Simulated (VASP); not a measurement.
# KPdO3 (Pm-3m) in VASP: a series of runs

KPdO3 is run at these levels: PBEsol; tasks: single point, relaxation of volume and atoms at fixed shape.

Program: VASP 6.6.1. These are calculated values, not measurements. Logs are shortened: lines on timing, memory, paths and dates and some standing lists are left out, and cuts for length are marked.

## Step 1: The cell of the first run

Symmetry: Pm-3m, No. 221, cubic system. The conventional cell has a = 3.963 Å, b = 3.963 Å, c = 3.963 Å, α = 90.00°, β = 90.00°, γ = 90.00°. Within 3.7 Å of K (site symmetry m-3m) lie 12 O at 2.80 Å and 8 Pd at 3.43 Å. Within 2.6 Å of Pd (site symmetry m-3m) lie 6 O at 1.98 Å. Within 2.6 Å of O (site symmetry 4/mmm) lie 2 Pd at 1.98 Å.

## Step 2: Single point, PBEsol

Input file INCAR:

```
SYSTEM = KPdO3
ALGO = Normal ; EDIFF = 1E-7
ENCUT = 520 ; GGA = PS
ISIF = 2 ; ISMEAR = 0
LASPH = .True. ; LCHARG = .False.
LREAL = .False. ; LWAVE = .False.
NBANDS = 26 ; NELM = 100
PREC = Accurate ; SIGMA = 0.05
```

Input file KPOINTS:

```
k-points
0
Gamma
  5 5 5
  0 0 0
```

Input file POSCAR:

```
KPdO3
1.0
    3.9630200274      0.0000000000      0.0000000000
    0.0000000000      3.9630200274      0.0000000000
    0.0000000000      0.0000000000      3.9630200274
K Pd O
1 1 3
Direct
    0.0000000000      0.0000000000      0.0000000000
    0.5000000000      0.5000000000      0.5000000000
    0.5000000000      0.5000000000      0.0000000000
    0.5000000000      0.0000000000      0.5000000000
    0.0000000000      0.5000000000      0.5000000000
```

Potentials or basis: VASP PAW PBE potentials, release 64 (K_sv, Pd, O).

Run with:

```
$ cat potpaw_PBE.64/K_sv/POTCAR potpaw_PBE.64/Pd/POTCAR potpaw_PBE.64/O/POTCAR > POTCAR
$ mpirun -np 1 vasp_std > vasp.out
```

OUTCAR:

```text
SYSTEM = KPdO3
   EDIFF = 1E-7
   ENCUT = 520
   GGA = PS
   ISIF = 2
   ISMEAR = 0
   LASPH = .True.
   LREAL = .False.
   NELM = 100
   PREC = Accurate

 ion  position               nearest neighbor table
   1  0.000  0.000  0.000-   3 2.80   4 2.80   5 2.80   4 2.80   5 2.80   3 2.80   5 2.80   5 2.80
                             3 2.80   4 2.80   4 2.80   3 2.80   2 3.43   2 3.43   2 3.43   2 3.43
   2  0.500  0.500  0.500-   3 1.98   4 1.98   5 1.98   3 1.98   4 1.98   5 1.98   1 3.43   1 3.43
                             1 3.43   1 3.43   1 3.43   1 3.43   1 3.43   1 3.43
   3  0.500  0.500  0.000-   2 1.98   2 1.98   1 2.80   1 2.80   1 2.80   1 2.80
   4  0.500  0.000  0.500-   2 1.98   2 1.98   1 2.80   1 2.80   1 2.80   1 2.80
   5  0.000  0.500  0.500-   2 1.98   2 1.98   1 2.80   1 2.80   1 2.80   1 2.80

  LATTYP: Found a simple cubic cell.
 ALAT       =     3.9630200274

  Lattice vectors:

 A1 = (   3.9630200274,   0.0000000000,   0.0000000000)
 A2 = (   0.0000000000,   3.9630200274,   0.0000000000)
 A3 = (   0.0000000000,   0.0000000000,   3.9630200274)

Analysis of symmetry for initial positions (statically):
=====================================================================
 Subroutine PRICEL returns:
 Original cell was already a primitive cell.

 Routine SETGRP: Setting up the symmetry group for a
 simple cubic supercell.

 Subroutine GETGRP returns: Found 48 space group operations
 (whereof 48 operations were pure point group operations)
 out of a pool of 48 trial point group operations.

The static configuration has the point symmetry O_h .

Analysis of symmetry for dynamics (positions and initial velocities):
=====================================================================
 Subroutine PRICEL returns:
 Original cell was already a primitive cell.

 Routine SETGRP: Setting up the symmetry group for a
 simple cubic supercell.

 Subroutine GETGRP returns: Found 48 space group operations
 (whereof 48 operations were pure point group operations)
 out of a pool of 48 trial point group operations.

The dynamic configuration has the point symmetry O_h .

 Subroutine INISYM returns: Found 48 space group operations
 (whereof 48 operations are pure point group operations),
 and found     1 'primitive' translations

----------------------------------------------------------------------------------------

                                     Primitive cell

  volume of cell :      62.2413

  direct lattice vectors                    reciprocal lattice vectors
     3.963020027  0.000000000  0.000000000     0.252332815  0.000000000  0.000000000
     0.000000000  3.963020027  0.000000000     0.000000000  0.252332815  0.000000000
     0.000000000  0.000000000  3.963020027     0.000000000  0.000000000  0.252332815

  length of vectors
     3.963020027  3.963020027  3.963020027     0.252332815  0.252332815  0.252332815

  position of ions in fractional coordinates (direct lattice)
     0.000000000  0.000000000  0.000000000
     0.500000000  0.500000000  0.500000000
     0.500000000  0.500000000  0.000000000
     0.500000000  0.000000000  0.500000000
     0.000000000  0.500000000  0.500000000

  ion indices of the primitive-cell ions
   primitive index   ion index
                 1           1
                 2           2
                 3           3
                 4           4
                 5           5

----------------------------------------------------------------------------------------

 KPOINTS: k-points

Automatic generation of k-mesh.
 Grid dimensions read from file:
 generate k-points for:    5    5    5

 Generating k-lattice:

  Cartesian coordinates                     Fractional coordinates (reciprocal lattice)
     0.050466563  0.000000000  0.000000000     0.200000000  0.000000000  0.000000000
     0.000000000  0.050466563  0.000000000     0.000000000  0.200000000  0.000000000
     0.000000000  0.000000000  0.050466563     0.000000000  0.000000000  0.200000000

  Length of vectors
     0.050466563  0.050466563  0.050466563

  Shift w.r.t. Gamma in fractional coordinates (k-lattice)
     0.000000000  0.000000000  0.000000000

 Subroutine IBZKPT returns following result:
 ===========================================

 Found     10 irreducible k-points:

 Following reciprocal coordinates:
            Coordinates               Weight
  0.000000  0.000000  0.000000      1.000000
  0.200000  0.000000  0.000000      6.000000
  0.400000  0.000000  0.000000      6.000000
  0.200000  0.200000  0.000000     12.000000
  0.400000  0.200000  0.000000     24.000000
  0.400000  0.400000  0.000000     12.000000
  0.200000  0.200000  0.200000      8.000000
  0.400000  0.200000  0.200000     24.000000
  0.400000  0.400000  0.200000     24.000000
  0.400000  0.400000  0.400000      8.000000
   k-points           NKPTS =     10   k-points in BZ     NKDIM =     10   number of bands    NBANDS=     26
   number of dos      NEDOS =    301   number of ions     NIONS =      5
   total plane-waves  NPLWV =  27000
   dimension x,y,z NGX =    30 NGY =   30 NGZ =   30
   dimension x,y,z NGXF=    60 NGYF=   60 NGZF=   60
   ions per type =               1   1   3
   NGX,Y,Z   is equivalent  to a cutoff of  12.58, 12.58, 12.58 a.u.
   NGXF,Y,Z  is equivalent  to a cutoff of  25.17, 25.17, 25.17 a.u.
 SYSTEM =  KPdO3
   PREC   = accura    normal or accurate (medium, high low for compatibility)
   ISTART =      0    job   : 0-new  1-cont  2-samecut
   ICHARG =      2    charge: 1-file 2-atom 10-const
   ISPIN  =      1    spin polarized calculation?
   LNONCOLLINEAR =      F non collinear calculations
   LSORBIT =      F    spin-orbit coupling
   LASPH  =      T    aspherical Exc in radial PAW
   ENCUT  =  520.0 eV  38.22 Ry    6.18 a.u.   7.37  7.37  7.37*2*pi/ulx,y,z
   NELM   =    100;   NELMIN=  2; NELMDL= -5     # of ELM steps
   EDIFF  = 0.1E-06   stopping-criterion for ELM
   LREAL  =      F    real-space projection
   EDIFFG = 0.1E-05   stopping-criterion for IOM
   NSW    =      0    number of steps for IOM
   IBRION =     -1    ionic relax: 0-MD 1-quasi-New 2-CG
   NFREE  =      0    steps in history (QN), initial steepest desc. (CG)
   ISIF   =      2    stress and relaxation
   ISYM   =      2    0-nonsym 1-usesym 2-fastsym
   POTIM  = 0.5000    time-step for ionic-motion
   TEBEG  =    0.0;   TEEND  =   0.0 temperature during run
   PSTRESS=    0.0 pullay stress
   NELECT =      37.0000    total number of electrons
   NUPDOWN=      -1.0000    fix difference up-down
   EMIN   =  10.00;   EMAX   =-10.00  energy-range for DOS
   EFERMI =   0.00;   METHOD = LEGACY
   ISMEAR =     0;   SIGMA  =   0.05  broadening in eV -4-tet -1-fermi 0-gaus
   EFERMI_NEDOS =   21; number of points for ismear=-14 and -15
   IALGO  =     38    algorithm
   IMIX   =      4    mixing-type and parameters
     AMIX     =   0.40;   BMIX     =  1.00
     AMIX_MAG =   1.60;   BMIX_MAG =  1.00
  volume/ion in A,a.u.               =      12.45        84.01
  Fermi-wavevector in a.u.,A,eV,Ry     =   1.376520  2.601245 25.780412  1.894807
  Thomas-Fermi vector in A             =   2.501757
   LORBIT       =      0    0 simple, 1 ext, 2 COOP (PROOUT), +10 PAW based schemes
   GGA     = PS    functional components
   LHFCALC =     F    Hartree Fock is set to
   AEXX    =    0.0000 exact exchange contribution
   IVDW    =     0    specifies the selected vdW correction
   LEPSILON=     F    determine dielectric tensor
   LRPA    =     F    only Hartree local field effects (RPA)
 non-spin polarized calculation
 Gauss-broadening in eV      SIGMA  =   0.05
  energy-cutoff  :      520.00
  volume of cell :       62.24
 maximum number of plane-waves:      1743
 NGX is ok and might be reduce to    30
   NGX = 15   NGY = 15   NGZ = 15

 number of electron      36.9999982 magnetization

 Free energy of the ion-electron system (eV)
  ---------------------------------------------------
  ext. energy  EPLUGINS =         0.00000000
  ---------------------------------------------------
  free energy    TOTEN  =       -25.01197146 eV

  energy without entropy =      -24.98248391  energy(sigma->0) =      -24.99722768

 E-fermi :   2.4833     XC(G=0): -11.1499

 val. band max:        2.4823830238   @ k =   0.4000   0.4000   0.2000
 cond. band min:       2.4910651139   @ k =   0.4000   0.4000   0.2000
 fundamental gap:      0.0086820901
 Fermi energy:         2.4832514197

 k-point     1 :       0.0000    0.0000    0.0000
  band No.  band energies     occupation
      1     -24.4416      2.00000
      2     -15.2537      2.00000
      3     -14.3708      2.00000
      4     -14.3708      2.00000
      5      -8.0609      2.00000
      6      -8.0609      2.00000
[... 18 lines left out ...]
     25      13.3948      0.00000
     26      13.3948      0.00000

 k-point     2 :       0.2000    0.0000    0.0000
  band No.  band energies     occupation
      1     -24.4320      2.00000
      2     -15.1771      2.00000
      3     -14.3625      2.00000
      4     -14.3129      2.00000
      5      -8.0421      2.00000
      6      -8.0421      2.00000
[... 18 lines left out ...]
     25      13.3827      0.00000
     26      13.6070      0.00000

 k-point     3 :       0.4000    0.0000    0.0000
  band No.  band energies     occupation
      1     -24.4164      2.00000
      2     -15.1031      2.00000
      3     -14.3499      2.00000
      4     -14.1394      2.00000
      5      -8.0113      2.00000
      6      -8.0113      2.00000
[... 166 lines left out ...]
 k-point     9 :       0.4000    0.4000    0.2000
  band No.  band energies     occupation
      1     -24.3909      2.00000
      2     -14.5539      2.00000
      3     -14.1591      2.00000
      4     -14.1525      2.00000
      5      -8.1515      2.00000
      6      -8.1428      2.00000
[... 18 lines left out ...]
     25      13.4884      0.00000
     26      14.5400      0.00000

 k-point    10 :       0.4000    0.4000    0.4000
  band No.  band energies     occupation
      1     -24.3809      2.00000
      2     -14.2324      2.00000
      3     -14.1076      2.00000
      4     -14.1076      2.00000
      5      -8.2818      2.00000
      6      -8.2818      2.00000
[... 18 lines left out ...]
     25      14.2017      0.00000
     26      14.5495      0.00000

------------------------ aborting loop because EDIFF is reached ----------------------------------------

  FORCE on cell =-STRESS in cart. coord.  units (eV):
  Direction    XX          YY          ZZ          XY          YZ          ZX
  --------------------------------------------------------------------------------------
  -------------------------------------------------------------------------------------
  Total        0.1415722      0.1415722      0.1415722      0.0000000      0.0000000     -0.0000000
  in kB        3.6442633      3.6442633      3.6442633      0.0000000      0.0000000     -0.0000000
  external PRESSURE =       3.6442633 kB  Pullay stress =       0.0000000 kB

 VOLUME and BASIS-vectors are now :
 -----------------------------------------------------------------------------
  energy-cutoff  :      520.00
  volume of cell :       62.24
      direct lattice vectors                 reciprocal lattice vectors
     3.963020027  0.000000000  0.000000000     0.252332815  0.000000000  0.000000000
     0.000000000  3.963020027  0.000000000     0.000000000  0.252332815  0.000000000
     0.000000000  0.000000000  3.963020027     0.000000000  0.000000000  0.252332815

 POSITION                                       TOTAL-FORCE (eV/Angst)
 -----------------------------------------------------------------------------------
      0.00000      0.00000      0.00000         0.000000      0.000000      0.000000
      1.98151      1.98151      1.98151         0.000000      0.000000      0.000000
      1.98151      1.98151      0.00000         0.000000      0.000000      0.000000
      1.98151      0.00000      1.98151         0.000000      0.000000      0.000000
      0.00000      1.98151      1.98151         0.000000      0.000000      0.000000
 -----------------------------------------------------------------------------------
    total drift:                                0.000000      0.000000     -0.000000

  FREE ENERGIE OF THE ION-ELECTRON SYSTEM (eV)
  ---------------------------------------------------
  free  energy   TOTEN  =       -25.0119714561 eV

  energy  without entropy=      -24.9824839064  energy(sigma->0) =      -24.99722768
```

It took 19 s on 1 thread of Intel Xeon 6975P-C, shared host; peak memory 0.17 GiB.

What came out:

```yaml
Free_energy: -25.0120 eV
Pressure: 0.4 GPa
Band_gap_on_the_k_mesh: zero (an odd number of electrons leaves a band half filled)
```

Levels at points of the mesh, in eV from the Fermi level:
| k point | band 17 | band 18 | band 19 | band 20 | band 21 | band 22 |
| --- | --- | --- | --- | --- | --- | --- |
| (0.00, 0.00, 0.00) | -1.12 | -1.12 | -0.84 | -0.84 | -0.84 | 6.74 |

Caveat: the PAW data sets were made with another functional, which shifts forces and pressure a little; an odd number of electrons without spin polarisation forces a metal; a magnetic or distorted state may lie lower.

## Step 3: Relaxation of volume and atoms at fixed shape, PBEsol

This run uses another cell than the first one, of 13.48 Å³/atom.

Input file INCAR:

```
ALGO = Normal
EDIFF = 1E-6
EDIFFG = -0.02
ENCUT = 600
GGA = PS
IBRION = 2
ISIF = 8
ISMEAR = 0
LASPH = T
LCHARG = F
LREAL = F
LWAVE = F
NELM = 80
NSW = 80
PREC = Accurate
SIGMA = 0.05
```

Input file KPOINTS:

```
k-points
0
Gamma
  5 5 5
```

POSCAR, as its differences from that of step 2:

```diff
@@ -2,5 +2,5 @@
 1.0
-    3.9630200274      0.0000000000      0.0000000000
-    0.0000000000      3.9630200274      0.0000000000
-    0.0000000000      0.0000000000      3.9630200274
+    4.0700760000      0.0000000000      0.0000000000
+    0.0000000000      4.0700760000      0.0000000000
+    0.0000000000      0.0000000000      4.0700760000
 K Pd O
```

Potentials or basis: VASP PAW PBE potentials, release 64 (K_sv, Pd, O).

Run with:

```
$ cat potpaw_PBE.64/K_sv/POTCAR potpaw_PBE.64/Pd/POTCAR potpaw_PBE.64/O/POTCAR > POTCAR
$ mpirun -np 1 vasp_std > vasp.out
```

Run time: 68 s. Hardware: 1 thread of Intel Xeon 6975P-C, shared host; peak memory 0.23 GiB.

Results (log left out):

| Quantity | Value |
| --- | --- |
| Free energy | -25.0263 eV |
| Relaxed volume | 12.46 Å³/atom |
| Relaxed cell | a = 3.965 Å, b = 3.965 Å, c = 3.965 Å, α = 90.00°, β = 90.00°, γ = 90.00° |
| Space group after relaxing (to 0.1 Å) | Pm-3m (No. 221) |
| Energy gained by relaxing | 26.6 meV/atom |
| Ionic steps | 3 |
| Pressure after relaxing | 0.0 GPa |
| Band gap on the k mesh | zero (an odd number of electrons leaves a band half filled) |

Step by step:
```tsv
step	energy change (eV)	largest force (eV/Å)	pressure (GPa)	volume (Å³)
1	0.0000	0.0000	-8.01	67.42
2	-0.1236	0.0000	2.36	61.06
3	-0.1329	0.0000	0.04	62.32
```

Final structure:
```
K Pd O
1.0
     3.96465    0.00000    0.00000
     0.00000    3.96465    0.00000
     0.00000    0.00000    3.96465
K Pd O
1 1 3
Direct
  0.00000 0.00000 0.00000
  0.50000 0.50000 0.50000
  0.50000 0.50000 0.00000
  0.50000 0.00000 0.50000
  0.00000 0.50000 0.50000
```

Levels at points of the mesh, in eV from the Fermi level:
| k point | band 15 | band 16 | band 17 | band 18 | band 19 | band 20 | band 21 | band 22 |
| --- | --- | --- | --- | --- | --- | --- | --- | --- |
| (0.00, 0.00, 0.00) | -1.68 | -1.12 | -1.12 | -1.12 | -0.84 | -0.84 | -0.84 | 6.73 |

Caveat: the PAW data sets were made with another functional, which shifts forces and pressure a little; an odd number of electrons without spin polarisation forces a metal; a magnetic or distorted state may lie lower.
